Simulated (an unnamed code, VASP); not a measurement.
# BeTe: VASP beside the unnamed code

Wanted: the spread between two codes on one cell, functional and k mesh. The cell is taken from a series of runs on this material, whose earlier steps may have relaxed, scaled, displaced or heated it; both programs get it as it stands.

Calculated with the unnamed code; plane waves, with VASP 6.6.1 beside it; B3LYP.

### Step 1. Set-up

It takes space group F-43m (No. 216, cubic). Conventional cell: a = 5.663 Å, b = 5.663 Å, c = 5.663 Å, α = 90.00°, β = 90.00°, γ = 90.00°. Nearest to Be lie 4 Te at 2.45 Å. Nearest to Te lie 4 Be at 2.45 Å. Farther neighbours and most contacts between anions are not listed.

As a file:

```xyz
2
Lattice="0.0000 2.8315 2.8315 2.8315 0.0000 2.8315 2.8315 2.8315 0.0000" Properties=species:S:1:pos:R:3 pbc="T T T"
Be    0.0000    0.0000    0.0000
Te    4.2472    4.2472    4.2472
```

### Step 2. VASP: single point, B3LYP

With cell and atoms fixed, the geometry can't cause a difference; cores, projectors, grids and the points listed under the comparison can.

Lines of VASP's logs that name or quote its potential files are left out.

The run reads the wave functions of an earlier VASP run, which isn't shown here.

The input, INCAR:

```
SYSTEM = BeTe
PREC = Accurate
ENCUT = 400
EDIFF = 1E-06
NELM = 100
ISMEAR = 0
SIGMA = 0.02
LREAL = .FALSE.
ALGO = Normal
LHFCALC = .TRUE.
AEXX = 0.2
GGA = B3
AGGAX = 0.72
AGGAC = 0.81
ALDAC = 0.19
LASPH = .TRUE.
NBANDS = 10
PRECFOCK = Fast
LORBIT = 11
LWAVE = .FALSE.
LCHARG = .FALSE.
KPAR = 8
ISIF = 2
```

The input, POSCAR:

```
BeTe
1.0
    0.0000000000      2.8314587876      2.8314587876
    2.8314587876      0.0000000000      2.8314587876
    2.8314587876      2.8314587876      0.0000000000
Be Te
1 1
Direct
    0.0000000000      0.0000000000      0.0000000000
    0.7500000000      0.7500000000      0.7500000000
```

The input, KPOINTS:

```
Automatic mesh
0
Gamma
6 6 6
0 0 0
```

PAW data sets: Be and Te (PBE family, release 64).

Launch:

```
> mpirun -np 8 vasp_std
```

Numbers of over 12 decimals in the logs are rounded to 6 here.

The program printed:

```text
[banner, memory and clock lines left out]
running    8 mpi-ranks, on    1 nodes
 distrk:  each k-point on    1 cores,    8 groups
 distr:  one band on    1 cores,    1 groups

 POSCAR found type information on POSCAR BeTe
 POSCAR found :  2 types and       2 ions
|                                                                             |
|           W    W    AA    RRRRR   N    N  II  N    N   GGGG   !!!           |
|           W    W   A  A   R    R  NN   N  II  NN   N  G    G  !!!           |
|           W    W  A    A  R    R  N N  N  II  N N  N  G       !!!           |
|           W WW W  AAAAAA  RRRRR   N  N N  II  N  N N  G  GGG   !            |
|           WW  WW  A    A  R   R   N   NN  II  N   NN  G    G                |
|           W    W  A    A  R    R  N    N  II  N    N   GGGG   !!!           |
|                                                                             |
|     For optimal performance we recommend to set                             |
|       NCORE = 2 up to number-of-cores-per-socket                            |
|     NCORE specifies how many cores store one orbital (NPAR=cpu/NCORE).      |
|     This setting can greatly improve the performance of VASP for DFT.       |
|     The default, NCORE=1 might be grossly inefficient on modern             |
|     multi-core architectures or massively parallel machines. Do your        |
|     Unfortunately you need to use the default for GW and RPA                |
|     calculations (for HF NCORE is supported but not extensively tested      |
|     yet).                                                                   |
|                                                                             |

|                                                                             |
|               ----> ADVICE to this user running VASP <----                  |
|                                                                             |
|     You enforced a specific xc type in the INCAR file but a different       |
|     [... a line on the potential file left out ...]
|     I HOPE YOU KNOW WHAT YOU ARE DOING!                                     |
|                                                                             |

 LDA part: xc-table for (Slater(with rela. corr.)+VWN3), standard interpolation
 found WAVECAR, reading the header
 POSCAR, INCAR and KPOINTS ok, starting setup
 FFT: planning ... GRIDC
 FFT: planning ... GRID_SOFT
 FFT: planning ... GRID
 reading WAVECAR
 the WAVECAR file was read successfully
 initial charge from wavefunction
 entering main loop
       N       E                     dE             d eps       ncg     rms          rms(c)
DAV:   1    -0.814298086531E+01   -0.81430E+01   -0.73481E-01   326   0.565E+00    0.687E+00
DAV:   2    -0.814731625129E+01   -0.43354E-02   -0.14682E-02   354   0.903E-01    0.445E+00
DAV:   3    -0.814620235524E+01    0.11139E-02   -0.14720E-03   356   0.185E-01    0.275E+00
DAV:   4    -0.814596750065E+01    0.23485E-03   -0.56709E-04   372   0.109E-01    0.169E+00
DAV:   5    -0.814591802145E+01    0.49479E-04   -0.10019E-04   374   0.500E-02    0.103E+00
DAV:   6    -0.814590299476E+01    0.15027E-04   -0.19508E-05   408   0.241E-02    0.626E-01
DAV:   7    -0.814589948095E+01    0.35138E-05   -0.67158E-06   396   0.146E-02    0.376E-01
DAV:   8    -0.814589927338E+01    0.20758E-06   -0.23099E-06   328   0.890E-03
   1 F= -.81458993E+01 E0= -.81458993E+01  d E =-.370498E-34
```

OUTCAR, selected parts (step 2):

```text
ion  position               nearest neighbor table
   1  0.000  0.000  0.000-   2 2.45   2 2.45   2 2.45   2 2.45
   2  0.750  0.750  0.750-   1 2.45   1 2.45   1 2.45   1 2.45

  LATTYP: Found a face centered cubic cell.
 ALAT       =     5.6629175752

 Subroutine GETGRP returns: Found 24 space group operations
 (whereof 24 operations were pure point group operations)

The static configuration has the point symmetry T_d .

 Found     16 irreducible k-points:

   k-points           NKPTS =     16   k-points in BZ     NKDIM =    216   number of bands    NBANDS=     10

   dimension x,y,z NGX =    28 NGY =   28 NGZ =   28
   dimension x,y,z NGXF=    56 NGYF=   56 NGZF=   56

   ENCUT  =  400.0 eV  29.40 Ry    5.42 a.u.   6.53  6.53  6.53*2*pi/ulx,y,z

   NELECT =       8.0000    total number of electrons

 k-points in reciprocal lattice and weights: Automatic mesh
   0.00000000  0.00000000  0.00000000       0.005
   0.16666667  0.00000000  0.00000000       0.037
   0.33333333  0.00000000  0.00000000       0.037
   0.50000000  0.00000000  0.00000000       0.019
   0.16666667  0.16666667  0.00000000       0.028
   0.33333333  0.16666667  0.00000000       0.111
   0.50000000  0.16666667  0.00000000       0.111
  -0.33333333  0.16666667  0.00000000       0.111
  -0.16666667  0.16666667  0.00000000       0.056
[...]
-0.33333333  0.33333333  0.16666667       0.111
  -0.33333333  0.50000000  0.16666667       0.056

  exchange ACFDT corr.  =         0.00000000  see jH, gK, PRB 81, 115126

 average (electrostatic) potential at core
       1 -33.3494       2 -85.4761

 E-fermi :   4.6219

 k-point     1 :       0.0000    0.0000    0.0000
  band No.  band energies     occupation
      1      -8.6698      2.00000
      2       4.4539      2.00000
      3       4.4539      2.00000
      4       4.4539      2.00000
      5       9.4332      0.00000
      6       9.4332      0.00000
      7       9.4332      0.00000
      8       9.4895      0.00000
      9      14.3639      0.00000
    ...

 k-point     2 :       0.1667    0.0000    0.0000
  band No.  band energies     occupation
      1      -8.3978      2.00000
      2       2.4057      2.00000
      3       4.0754      2.00000
      4       4.0754      2.00000
      5       9.2204      0.00000
      6       9.9896      0.00000
      7       9.9896      0.00000
      8      11.5554      0.00000
      9      15.0145      0.00000
    ...

 k-point     3 :       0.3333    0.0000    0.0000
  band No.  band energies     occupation
      1      -7.7198      2.00000
      2      -0.2198      2.00000
      3       3.5084      2.00000
      4       3.5084      2.00000
      5       8.9123      0.00000
      6      10.4880      0.00000
      7      10.4880      0.00000
      8      13.8092      0.00000
      9      15.3471      0.00000
    ...

  Total        0.3660842      0.3660842      0.3660842     -0.0000000      0.0000000      0.0000000
  in kB       12.9190577     12.9190577     12.9190577     -0.0000000      0.0000000      0.0000000
  external PRESSURE =      12.9190577 kB  Pullay stress =       0.0000000 kB

  energy-cutoff  :      400.00
  volume of cell :       45.40
      direct lattice vectors                 reciprocal lattice vectors
     0.000000000  2.831458788  2.831458788    -0.176587419  0.176587419  0.176587419
     2.831458788  0.000000000  2.831458788     0.176587419 -0.176587419  0.176587419
     2.831458788  2.831458788  0.000000000     0.176587419  0.176587419 -0.176587419

 POSITION                                       TOTAL-FORCE (eV/Angst)
 -----------------------------------------------------------------------------------
      0.00000      0.00000      0.00000         0.000000     -0.000000     -0.000000
      4.24719      4.24719      4.24719        -0.000000      0.000000      0.000000
 -----------------------------------------------------------------------------------
    total drift:                               -0.000001     -0.000000     -0.000000

  FREE ENERGIE OF THE ION-ELECTRON SYSTEM (eV)
  ---------------------------------------------------
  free  energy   TOTEN  =        -8.1458992734 eV

  energy  without entropy=       -8.1458992734  energy(sigma->0) =       -8.14589927

 total charge
# of ion       s       p       d       tot
------------------------------------------
    1        0.364   0.554   0.000   0.917
    2        1.311   2.288   0.032   3.631
--------------------------------------------------
tot          1.674   2.842   0.032   4.548

[... 3 further parts left out ...]
```

The run ends at a pressure of 1.29 GPa.

### Step 3. The unnamed code: single point, B3LYP

The unnamed code runs on its default PAW (the set named soft_2) files.

The same cell, functional (in two slightly different forms), mesh and smearing now go to the unnamed code, which takes its cutoff from its data sets.

The input, input.yaml:

```yaml
crystal:
  lattice:
    - [0.0, 2.8314587876, 2.8314587876]
    - [2.8314587876, 0.0, 2.8314587876]
    - [2.8314587876, 2.8314587876, 0.0]
  atoms:
    - { symbol: Be, position: [0.0, 0.0, 0.0] }
    - { symbol: Te, position: [0.75, 0.75, 0.75] }
kpoints:
  mp_grid: { grid: [6, 6, 6] }
  band_path:
    path:
      - [0.0, 0.0, 0.0]
      - [-0.5, -0.5, 0.0]
      - [-0.375, -0.375, 0.25]
      - [-0.375, 0.0, 0.375]
      - [0.0, 0.0, 0.5]
      - [-0.5, -0.25, 0.25]
    npoints: 1
hamiltonian:
  xc: b3lyp
scf:
  occupations: { method: gaussian, width: 0.02 }
  n_extra_bands: 5
output:
  eigenvalues: true
  populations: true
```

Launch:

```
> dft run input.yaml --threads 8 --pin off --max-ram 16384MiB --backend cpu --events-out ev --progress --plain --runs-dir out
```

The program printed:

```text
scf.n_extra_bands = 5 over 9 filled bands (N_el = 18.0): the run solves 14 bands
Engine: dft, aarch64-unknown-linux-gnu
Pseudopotentials: kind: paw
Pseudopotential: Be, paw, valence charge 2, recommended cutoff 420 eV (normal), Be.paw
Pseudopotential: Te, paw, valence charge 16, recommended cutoff 420 eV (normal), Te.paw
Functional definition: B3LYP
  parameter a0 = 0.2
  parameter ax = 0.72
  parameter ac = 0.81
  exchange = (1 - a0 - ax)*slater_x + ax*b88_x + a0*exact_x
  correlation = (1 - ac)*vwn_rpa_c + ac*lyp_c
Crystal: 2 atoms, lattice volume = 45.401 Å³
Basis set: ecut = 420 eV, 893 PW (Γ), exchange–correlation on 54×54×54 points (8 copies of the dense FFT grid, shifted against one another)
Bands: 14, of which v1, the nominal top of the filled ones, is band 9 counted from 1 (8 counted from 0)
Symmetry: 24 space group operations
Space group: F-43m (ITA 216), of the structure as read, at distance tolerance 3.6e-5 Å
k-points: 16 of 216 (time reversal used)
Non-local potential: Be, projectors of the file, l = 0: 2, l = 1: 2, l = 2: 1
Non-local potential: Te, projectors of the file, l = 0: 2, l = 1: 2, l = 2: 2, l = 3: 2
PAW form: soft (Blöchl's): semilocal exchange-correlation on the pseudo side does not see the compensation charge
PAW frozen core: Be, regenerated for the run's functional, and the local potential with it (the file was generated under x = pbe(κ = 0.804, μ = 0.219515), c = pbe(β = 0.066725))
PAW frozen core: Te, regenerated for the run's functional, and the local potential with it (the file was generated under x = pbe(κ = 0.804, μ = 0.219515), c = pbe(β = 0.066725))
PAW one-centre angular grid: Be, 110 points (default); XC on 64 Gauss nodes
PAW one-centre angular grid: Te, 590 points (default); XC on 64 Gauss nodes
Initial density: superposition of atomic densities (neutral atoms: chi_scale 0, normalization atom), corrected by the library's trained network
Initial wavefunctions: pseudopotential atomic-orbital guess
Functional: x = 0.1 slater + 0.9 b88, c = 0.19 vwn_rpa + 0.81 lyp, warm-up for x = 0.08 slater + 0.72 b88 + 0.2 exact, c = 0.19 vwn_rpa + 0.81 lyp
SCF iter   1: F=—  HF=-7085.750772 eV  |F-HF|=—  |Δ(HF+E_count)|=         —  Δρ=5.09e-3  dr2=1.67e-2  ethr=1.77e-3  ⟨swp⟩=10.8  Hψ=1159  notcnv=0
preconditioner: auto → none  [insulator: Δε(μ)=2.345 eV  Ē_g=11.157 eV  σ=0.020 eV  W_gap=1.00  n_scr=14 (ndim 8)  ℏωp=15.6 eV  f_vac=0.010  D(μ)=0.00/eV (n_scr^D=0)]
iter 2 solved again at ethr=7.49e-6 eV; its pass at ethr=9.29e-5 eV (dr2=1.35e-3 eV) is discarded
SCF iter   2: F=—  HF=-7085.745417 eV  |F-HF|=—  |Δ(HF+E_count)|=   5.36e-3  Δρ=1.75e-3  dr2=1.34e-3  ethr=7.49e-6  ⟨swp⟩=2.6  Hψ=1006  notcnv=0  defer=3
SCF iter   3: F=-7085.744860 eV  HF=-7085.744906 eV  |F-HF|=4.57e-5  |Δ(HF+E_count)|=   5.11e-4  Δρ=4.41e-4  dr2=1.12e-4  ethr=7.43e-6  ⟨swp⟩=2.4  Hψ=453  notcnv=0  defer=2
SCF 1 stopped early in 3 iterations: F = -7085.744860 eV  dr2 = 1.12e-4
  greatest PAW one-centre occupation: 0.999 electrons in one spin orbital (limit 2), on the Te atom at site 1 (counted from 0), in its partial waves of l = 2
Initial density: handed on by an earlier stage of this run
Initial wavefunctions: those handed on with the density
Functional: x = 0.08 slater + 0.72 b88 + 0.2 exact, c = 0.19 vwn_rpa + 0.81 lyp
Frozen-core exchange: fock
SCF iter   1: F=—  HF=-7089.366661 eV  |F-HF|=—  |Δ(HF+E_count)|=         —  Δρ=2.45e-3  dr2=3.02e-3  ethr=6.23e-6  ⟨swp⟩=6.1  Hψ=1005  notcnv=0
preconditioner: auto → none  [insulator: Δε(μ)=3.342 eV  Ē_g=12.879 eV  σ=0.020 eV  W_gap=1.00  n_scr=14 (ndim 8)  ℏωp=15.6 eV  f_vac=0.016  D(μ)=0.00/eV (n_scr^D=0)]
SCF iter   2: F=—  HF=-7089.365817 eV  |F-HF|=—  |Δ(HF+E_count)|=   8.44e-4  Δρ=1.14e-3  dr2=4.63e-4  ethr=6.23e-6  ⟨swp⟩=3.2  Hψ=535  notcnv=0
SCF iter   3: F=—  HF=-7089.367727 eV  |F-HF|=—  |Δ(HF+E_count)|=   1.91e-3  Δρ=4.99e-4  dr2=6.76e-5  ethr=1.59e-6  ⟨swp⟩=3.7  Hψ=499  notcnv=0
SCF iter   4: F=—  HF=-7089.367720 eV  |F-HF|=—  |Δ(HF+E_count)|=   7.21e-6  Δρ=1.23e-4  dr2=7.26e-6  ethr=3.49e-7  ⟨swp⟩=2.0  Hψ=370  notcnv=0
SCF iter   5: F=-7089.367742 eV  HF=-7089.367742 eV  |F-HF|=2.64e-7  |Δ(HF+E_count)|=   2.27e-5  Δρ=4.08e-5  dr2=8.17e-7  ethr=2.50e-8  ⟨swp⟩=3.6  Hψ=460  notcnv=0  defer=1
SCF 2 stopped early in 5 iterations: F = -7089.367742 eV  dr2 = 8.17e-7
hybrid outer 1: dexx = +2.098e-3 eV, tail = 2.39e-5 eV
Frozen-core exchange: fock
SCF iter   1: F=—  HF=-7089.367819 eV  |F-HF|=—  |Δ(HF+E_count)|=         —  Δρ=1.97e-5  dr2=2.27e-7  ethr=6.65e-7  ⟨swp⟩=4.3  Hψ=539  notcnv=0
preconditioner: auto → none  [insulator: Δε(μ)=3.358 eV  Ē_g=12.872 eV  σ=0.020 eV  W_gap=1.00  n_scr=14 (ndim 8)  ℏωp=15.6 eV  f_vac=0.018  D(μ)=0.00/eV (n_scr^D=0)]
iter 2 solved again at ethr=3.55e-11 eV; its pass at ethr=1.22e-9 eV (dr2=6.39e-9 eV) is discarded
SCF iter   2: F=-7089.367819 eV  HF=-7089.367819 eV  |F-HF|=3.26e-9  |Δ(HF+E_count)|=   5.28e-8  Δρ=5.21e-6  dr2=1.25e-8  ethr=3.55e-11  ⟨swp⟩=3.6  Hψ=1047  notcnv=0  defer=4
SCF 3 converged in 2 iterations: F = -7089.367819 eV  dr2 = 1.25e-8
hybrid outer 2: dexx = +6.511e-8 eV, tail = 3.90e-8 eV, Δε = 1.19e-3 eV (about 1.37e-4 eV left of the loop's levels)
NSCF: frozen V_eff on 6 k-points
hybrid SCF converged: 2 outer / 7 inner (+3 warm-up), last move |dexx| = 6.51e-8 eV, tail = 3.90e-8 eV
Stability not checked: this state was not tested for a lower state beside it, because the functional holds exact exchange (a hybrid, or Hartree-Fock), whose exchange loop this test does not read (fock_operator; see scf.lower_state_search)
Free energy (F): -7089.367819 eV
Frozen-core exchange: fock
Harris-Foulkes:  -7089.367819 eV  (|F-HF|=3.26e-9)
Internal energy: -7089.367819 eV  (E = F + TS)
E sigma→0 (E₀):  -7089.367819 eV
Fermi energy:    8.413686 eV
--- Per-component energies (eV) ---
  E_band       = -300.032036
  E_kinetic    = 200.707510
  E_local      = -1385.506182  (includes V_loc(G=0)·N_el)
  E_nonlocal   = -306.848620
  E_hartree    = 865.649566
  E_xc         = -117.058228
  E_vxc        = -100.295243  (∫ρ·V_xc dr)
  E_exx        = -44.310237  (= α·E_x^exact, valence–valence)
  E_paw        = -4721.032127  (= ΣΔE_a)
  E_vpaw       = -350.765254  (= ΣTr[D̂ρ^β])
  E_aug_tail   = -0.000206  (compensation charges beyond the density's cutoff)
  E_ewald      = -1580.841214
  E_core_change = -0.128081  (= ΣΔE_core)
  E_smearing   = -0.000000  (= −TS)
  E_closure    = -0.000000  (closes the sum)
  Σ components = -7089.367819   (vs F -7089.367819, Δ=-9.09e-13)
--- Band table (eV; the first three rows and the last of 16) ---
  k-point 0: bands = [... 5 lower, -6.4458, 6.7347, 6.7347, 6.7347, 11.7102, 11.7102, 11.7102, 11.8639, ... 1 higher]
  k-point 1: bands = [... 5 lower, -6.1736, 4.6933, 6.3574, 6.3574, 11.5346, 12.2672, 12.2672, 13.8741, ... 1 higher]
  k-point 2: bands = [... 5 lower, -5.4959, 2.0693, 5.7915, 5.7915, 11.2280, 12.7705, 12.7705, 16.0802, ... 1 higher]
  k-point 15: bands = [... 5 lower, -4.4996, 1.6700, 3.2403, 3.5822, 11.8583, 12.4006, 15.6057, 15.8730, ... 1 higher]
--- Löwdin populations: 2 sites ---
  site symbol       q [e]
     0     Be      0.6868
     1     Te     16.9383
  spilling = 0.020827 (of n_electrons = 18.000000)
```

Elapsed: 23 s, on 8 threads of Arm Neoverse N1, shared host; peak memory 1.3 GiB.

Reading the cycles: dr2 is the Hartree energy of the density residual (eV), the measure of convergence; HF is the Harris–Foulkes estimate of the energy, which meets the free energy F at convergence.

### Step 4. Comparison

Known differences besides the potentials themselves: exact exchange at q = 0 is treated differently, which shows on coarse meshes; VASP keeps PBE cores, the unnamed code makes them for the functional; the data sets hold 18 valence electrons in the unnamed code (on its default PAW (the set named soft_2) files) and 8 in VASP; the cutoff is 420 eV in the unnamed code and 400 eV in VASP; VASP's log shows a relativistic correction to its local exchange, the unnamed code's none; VASP takes a coarser grid for exact exchange (PRECFOCK = Fast). Total energies have different zeros and are not compared.

The two programs side by side:

| quantity | unnamed code | VASP | difference |
| --- | --- | --- | --- |
| gap on the k mesh (eV) | 3.358 | 3.348 | +0.010 |

A gap on the mesh is an upper bound, since the band edges may lie between its points.

### Step 5. Outcome

```yaml
difference_in_gap_on_the_k_mesh_single_point_b3lyp: 0.010 eV
```

What this shows: The difference in gap on the k mesh is 0.010 eV (single point, B3LYP), within the 0.08 eV picked in this series as the mark of a large difference. The data sets hold unlike numbers of valence electrons (18 in the unnamed code and 8 in VASP), so part of the differences may come from the potentials. How closely two codes agree says nothing of how well the functional describes the real material.

[Lines on the potential files, build, host, timing and source positions are cut from VASP's logs without a mark.]

[Logs are printed without paths, hosts, clocks, repeated set-up lines and the standing remarks that a program may print on its own settings, such as how far it seeks lower states.]

[Hosts, paths, dates, database ids (printed as entryN), source tags and the programs' standing remarks are cut or masked in the printed files.]

[VASP runs that did not converge can be left out without a line of their own.]
